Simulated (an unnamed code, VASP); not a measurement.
# SrHBrO in two plane-wave programs, part 2 of 2

Aim: how closely do two programs agree when they are given the same cell, functional and k mesh?  The structure shown is the end of the VASP relaxation below.

VASP 6.6.1 and the unnamed code.

So far: The starting structure; VASP: relaxation, PBE with D3(BJ); the unnamed code: single point, PBE with D3(BJ); Differences.

### Step 5. What moves the difference

The difference is large enough to ask for its cause, so further runs change the set-up of one program at a time, as the table lists.

```
                                        run  r.m.s. force difference (meV/Å)
                                   as above                               57
  unnamed's larger PAW set (cutoff 1000 eV)                               67
norm-conserving potentials (cutoff 1240 eV)                               73
```

Wall times of the further runs, in the table's order: the unnamed code 39 s and the unnamed code 39 s, on 4 threads of Arm Neoverse V1, shared host.

### Step 6. The unnamed code: band structure, PBE with D3(BJ)

The same path points are solved in both programs, so levels can be compared one by one.

Contents of input.yaml:

```yaml
crystal:
  lattice:
    - [5.950577388, 0.0, 0.0]
    - [4.368944394, 4.040011898, 0.0]
    - [0.0, 0.0, 19.6503130456]
  atoms:
    - { symbol: Br, position: [0.4524714482, 0.4524714482, 0.6183925673] }
    - { symbol: Br, position: [0.3536875148, 0.3536875148, 0.3816074327] }
    - { symbol: Sr, position: [0.1545868284, 0.1545868284, 0.5794045954] }
    - { symbol: Sr, position: [0.6515721346, 0.6515721346, 0.4205954046] }
    - { symbol: H, position: [0.8209011017, 0.8209011017, 0.5431331239] }
    - { symbol: H, position: [0.9852578613, 0.9852578613, 0.4568668761] }
    - { symbol: O, position: [0.7336129908, 0.7336129908, 0.5363881284] }
    - { symbol: O, position: [0.0725459722, 0.0725459722, 0.4636118716] }
hamiltonian:
  xc: pbe
  pseudopotentials: { kind: paw }
  dispersion: d3bj
kpoints:
  mp_grid: { grid: [6, 6, 1] }
  band_path:
    path:
      - [0.0, 0.0, 0.0]
      - [0.02218, -0.02218, 0.0]
      - [0.06653, -0.06653, 0.0]
      - [0.11089, -0.11089, 0.0]
      - [0.15525, -0.15525, 0.0]
      - [0.1996, -0.1996, 0.0]
      - [0.24396, -0.24396, 0.0]
      - [0.28832, -0.28832, 0.0]
      - [0.32088, -0.24396, 0.0]
      - [0.38602, -0.15525, 0.0]
      - [0.41858, -0.11089, 0.0]
      - [0.48372, -0.02218, 0.0]
      - [0.54885, 0.06653, 0.0]
      - [0.61398, 0.15525, 0.0]
      - [0.67912, 0.24396, 0.0]
      - [0.71168, 0.28832, 0.0]
      - [0.67912, 0.32088, 0.0]
      - [0.64655, 0.35345, 0.0]
      - [0.61398, 0.38602, 0.0]
      - [0.58142, 0.41858, 0.0]
      - [0.56513, 0.43487, 0.0]
      - [0.53257, 0.46743, 0.0]
      - [0.5, 0.5, 0.0]
      - [0.46154, 0.46154, 0.0]
      - [0.38462, 0.38462, 0.0]
      - [0.30769, 0.30769, 0.0]
      - [0.23077, 0.23077, 0.0]
      - [0.15385, 0.15385, 0.0]
      - [0.07692, 0.07692, 0.0]
      - [0.0, 0.0, 0.0]
    npoints: 1
scf:
  occupations: { method: gaussian, width: 0.05 }
  n_extra_bands: 10
efield:
  axis: 3
  dipole_correction: true
  ramp_width: 0.04
output:
  forces: true
  eigenvalues: true
```

Command:

```bash
$ dft run input.yaml --threads 4 --pin off --max-ram 9216MiB --backend cpu --events-out ev --progress --plain --runs-dir out
```

Numbers of over 12 decimals in the logs are rounded to 6 here.

Output:

```text
[...]
Crystal: 8 atoms, lattice volume = 472.401 Å³
Basis set: ecut = 420 eV, 9249 PW (Γ), exchange–correlation on 80×80×270 points (8 copies of the dense FFT grid, shifted against one another)
Bands: 34, of which v1, the nominal top of the filled ones, is band 24 counted from 1 (23 counted from 0)
Symmetry: 2 space group operations
[...]
k-point 1: bands = [... 20 lower, -3.4995, -3.3666, -3.2099, -3.1863, 1.6165, 2.1847, 3.1957, 3.4495, ... 6 higher]
  k-point 2: bands = [... 20 lower, -3.6264, -3.5071, -3.2138, -3.2056, 2.4346, 2.7091, 3.3414, 3.3794, ... 6 higher]
  k-point 12: bands = [... 20 lower, -3.2395, -3.1874, -3.1735, -3.1448, 2.4639, 2.4796, 2.5929, 3.1465, ... 6 higher]
[key lines of the parts left out:]
SCF converged after 8 iterations
Free energy (F): -13832.881535 eV
Fermi energy:    -0.891484 eV
Dipole field:    D = -0.000000 V/Å  (p = -0.000000 e·Å, saw-weighted, corrected)
Work function:   Φ+ = 4.1466 eV   Φ− = 4.1466 eV
```

Run time: 14 s. Hardware: 4 threads of Arm Neoverse V1, shared host; peak memory 0.82 GiB; 52 s of CPU time.

### Step 7. VASP: band structure, PBE with D3(BJ)

The same cell, functional, mesh and smearing now go to VASP, with its own data sets and cutoff.

Contents of INCAR:

```
SYSTEM = SrHBrO
PREC = Normal
ENCUT = 400
EDIFF = 1E-06
NELM = 120
ISMEAR = 0
SIGMA = 0.05
LREAL = .FALSE.
ALGO = Fast
GGA = PE
IVDW = 12
NBANDS = 44
LORBIT = 11
LWAVE = .TRUE.
LCHARG = .TRUE.
IDIPOL = 3
LDIPOL = .TRUE.
DIPOL = 0.5 0.5 0.5
LVHAR = .TRUE.
LVACPOTAV = .TRUE.
LELF = .TRUE.
NEDOS = 1500
```

Contents of POSCAR:

```
SrHBrO
1.0
    5.9505773880      0.0000000000      0.0000000000
    4.3689443940      4.0400118980      0.0000000000
    0.0000000000      0.0000000000     19.6503130456
Br Sr H O
2 2 2 2
Direct
    0.4524714482      0.4524714482      0.6183925673
    0.3536875148      0.3536875148      0.3816074327
    0.1545868284      0.1545868284      0.5794045954
    0.6515721346      0.6515721346      0.4205954046
    0.8209011017      0.8209011017      0.5431331239
    0.9852578613      0.9852578613      0.4568668761
    0.7336129908      0.7336129908      0.5363881284
    0.0725459722      0.0725459722      0.4636118716
```

Contents of KPOINTS:

```
Automatic mesh
0
Gamma
6 6 1
0 0 0
```

Contents of KPOINTS_OPT:

```
Line mode
14
Line-mode
Reciprocal
  0.00000000   0.00000000   0.00000000 GAMMA
  0.28831653  -0.28831653   0.00000000 X

  0.28831653  -0.28831653   0.00000000 X
  0.71168347   0.28831653   0.00000000 A1

  0.71168347   0.28831653   0.00000000 A1
  0.50000000   0.50000000   0.00000000 Y

  0.50000000   0.50000000   0.00000000 Y
  0.00000000   0.00000000   0.00000000 GAMMA
```

Potentials, in the order of the species: Br, Sr_sv, H and O (PBE family, release 64).

Command:

```bash
$ mpirun -np 4 vasp_std
```

Output:

```text
[banner, memory and clock lines left out]
running    4 mpi-ranks, on    1 nodes
[...]
LDA part: xc-table for (Slater+PW92), standard interpolation
 POSCAR, INCAR and KPOINTS ok, starting setup
[...]
entering main loop
       N       E                     dE             d eps       ncg     rms          rms(c)
DAV:   1     0.335388146433E+03    0.33539E+03   -0.16749E+04  1264   0.683E+02
DAV:   2     0.410056162014E+01   -0.33129E+03   -0.31450E+03  1548   0.197E+02
DAV:   3    -0.428884755480E+02   -0.46989E+02   -0.46612E+02  1672   0.674E+01
DAV:   4    -0.442295423165E+02   -0.13411E+01   -0.13319E+01  1632   0.125E+01
[...]
RMM:  23    -0.387973908510E+02   -0.28488E-05   -0.50632E-06  1544   0.555E-03    0.122E-03
RMM:  24    -0.387973918937E+02   -0.10427E-05   -0.31387E-06  1503   0.432E-03    0.110E-03
RMM:  25    -0.387973924848E+02   -0.59110E-06   -0.20094E-06  1461   0.336E-03
|                                                                             |
[...]
1 F= -.39662299E+02 E0= -.39662299E+02  d E =-.117486E-10
 Start KPOINTS_OPT (optional k-point list driver)
k-point batch [1-13\56]
       N       E                     dE             ncg
DAV:   1    -0.402604642233E+04   -0.11097E+05     1232
DAV:   2    -0.796629085468E+04   -0.39402E+04     1564
DAV:   3    -0.855682787794E+04   -0.59054E+03     1696
DAV:   4    -0.857574060273E+04   -0.18913E+02     1704
DAV:   5    -0.857672676413E+04   -0.98616E+00     1792
DAV:   6    -0.857674173990E+04   -0.14976E-01     1632
DAV:   7    -0.857674208847E+04   -0.34856E-03     1808
DAV:   8    -0.857674209473E+04   -0.62626E-05     1616
DAV:   9    -0.857674209486E+04   -0.13101E-06     1144
[...]
k-point batch [53-56\56]
       N       E                     dE             ncg
DAV:   1     0.229090672132E+04   -0.13965E+04      368
DAV:   2     0.105381756619E+04   -0.12371E+04      476
DAV:   3     0.858617114516E+03   -0.19520E+03      484
DAV:   4     0.851979637652E+03   -0.66375E+01      544
DAV:   5     0.851592756408E+03   -0.38688E+00      520
DAV:   6     0.851586617782E+03   -0.61386E-02      528
DAV:   7     0.851586476327E+03   -0.14146E-03      552
DAV:   8     0.851586473817E+03   -0.25098E-05      504
DAV:   9     0.851586473777E+03   -0.40268E-07      320
 writing wavefunctions
```

From OUTCAR (step 7):

```text
 Edisp (eV)   -0.86491

  Total      -4.23481    -3.18682    -1.43721    -0.48455    -0.05643    -0.14415
  in kB     -14.36261   -10.80828    -4.87438    -1.64337    -0.19139    -0.48888
  external pressure =      -10.02 kB  Pullay stress =        0.00 kB

 POSITION                                       TOTAL-FORCE (eV/Angst)
 -----------------------------------------------------------------------------------
      4.66929      1.82799     12.15161        -0.025494     -0.009981      0.001374
      3.64989      1.42890      7.49871         0.025494      0.009981     -0.001374
      1.59526      0.62453     11.38548        -0.006179     -0.002419      0.001231
      6.72391      2.63236      8.26483         0.006179      0.002419     -0.001231
      8.47131      3.31645     10.67274        -0.001224     -0.000479      0.024414
     10.16739      3.98045      8.97758         0.001224      0.000479     -0.024414
      7.57054      2.96381     10.54019        -0.017944     -0.007025      0.012832
      0.74864      0.29309      9.11012         0.017944      0.007025     -0.012832
 -----------------------------------------------------------------------------------
    total drift:                                0.000173      0.000068     -0.000075

  FREE ENERGIE OF THE ION-ELECTRON SYSTEM (eV)
  ---------------------------------------------------
  free  energy   TOTEN  =       -39.6622987001 eV

  energy  without entropy=      -39.6622987001  energy(sigma->0) =      -39.66229870

[... 1 part as in an earlier step ...]

[... 2 further parts left out ...]
[key lines of the parts left out:]
E-fermi :  -3.9170
```

### Step 8. Differences

Both answers:

```
                     quantity  unnamed  VASP  difference
gap over the path points (eV)   4.109  4.101      +0.008
```

Levels at points of the path, from each program's valence-band top (eV; 4 filled, then empty):

```csv
k (reciprocal lattice),unnamed code,VASP
0.000 0.000 0.000,-0.61 -0.31 -0.18 0.00 4.11 4.85 5.98,-0.62 -0.31 -0.19 0.00 4.10 4.84 5.96
0.022 -0.022 0.000,-0.61 -0.32 -0.19 -0.03 4.14 4.87 5.99,-0.61 -0.32 -0.20 -0.03 4.13 4.86 5.97
0.067 -0.067 0.000,-0.58 -0.38 -0.23 -0.19 4.38 5.01 6.10,-0.58 -0.39 -0.23 -0.19 4.37 5.01 6.08
0.111 -0.111 0.000,-0.64 -0.48 -0.30 -0.26 4.75 5.26 6.27,-0.65 -0.49 -0.30 -0.27 4.75 5.26 6.25
0.155 -0.155 0.000,-0.72 -0.56 -0.28 -0.28 5.19 5.56 6.32,-0.72 -0.56 -0.28 -0.28 5.18 5.56 6.31
0.200 -0.200 0.000,-0.74 -0.60 -0.26 -0.25 5.62 5.84 6.18,-0.74 -0.61 -0.27 -0.25 5.62 5.84 6.17
0.244 -0.244 0.000,-0.72 -0.65 -0.24 -0.24 5.97 6.01 6.08,-0.72 -0.65 -0.24 -0.24 5.96 6.00 6.08
0.288 -0.288 0.000,-0.65 -0.58 -0.26 -0.22 5.86 5.96 6.15,-0.65 -0.58 -0.26 -0.22 5.85 5.96 6.14
0.321 -0.244 0.000,-0.65 -0.59 -0.26 -0.22 5.87 5.98 6.14,-0.65 -0.59 -0.26 -0.22 5.86 5.97 6.12
0.386 -0.155 0.000,-0.64 -0.62 -0.25 -0.23 5.87 5.96 6.11,-0.64 -0.63 -0.25 -0.23 5.86 5.96 6.10
```

At this near-relaxed geometry the largest component of a force difference is 149 meV/Å. Among the levels compared (up to four filled and three empty ones at each point), filled levels agree within 6 meV and empty ones within 19 meV.

### Step 9. What moves the difference

The difference is large enough to ask for its cause, so further runs change the set-up of one program at a time, as the table lists.

```
                                        run  r.m.s. force difference (meV/Å)
                                   as above                               58
  unnamed's larger PAW set (cutoff 1000 eV)                               68
norm-conserving potentials (cutoff 1240 eV)                               74
```

Wall times of the further runs, in the table's order: the unnamed code 75 s and the unnamed code 72 s, on 4 threads of Arm Neoverse V1, shared host.

### Step 10. Results

```
r.m.s. force difference (single point, PBE with D3(BJ))   : 57 meV/Å
r.m.s. force difference (band structure, PBE with D3(BJ)) : 58 meV/Å
```

In words: The r.m.s. force difference is 58 meV/Å (band structure, PBE with D3(BJ)), beyond the 12 meV/Å picked in this series as the mark of a large difference. For single point, PBE with D3(BJ): no further run halves the r.m.s. force difference; only the unnamed code's side was varied, and the unnamed code's runs with other potentials lie closer to each other than to VASP, which for this quantity points to VASP's side; this was not tested here. For band structure, PBE with D3(BJ): no further run halves the r.m.s. force difference; only the unnamed code's side was varied, and the unnamed code's runs with other potentials lie closer to each other than to VASP, which for this quantity points to VASP's side; this was not tested here. How closely two codes agree says nothing of how well the functional describes the real material.

[Lines on the potential files, build, host, timing and source positions are cut from VASP's logs without a mark.]

[Logs are printed without paths, hosts, clocks, repeated set-up lines and the standing remarks that a program may print on its own settings, such as how far it seeks lower states.]

[Hosts, paths, dates, database ids (printed as entryN), source tags and the programs' standing remarks are cut or masked in the printed files.]
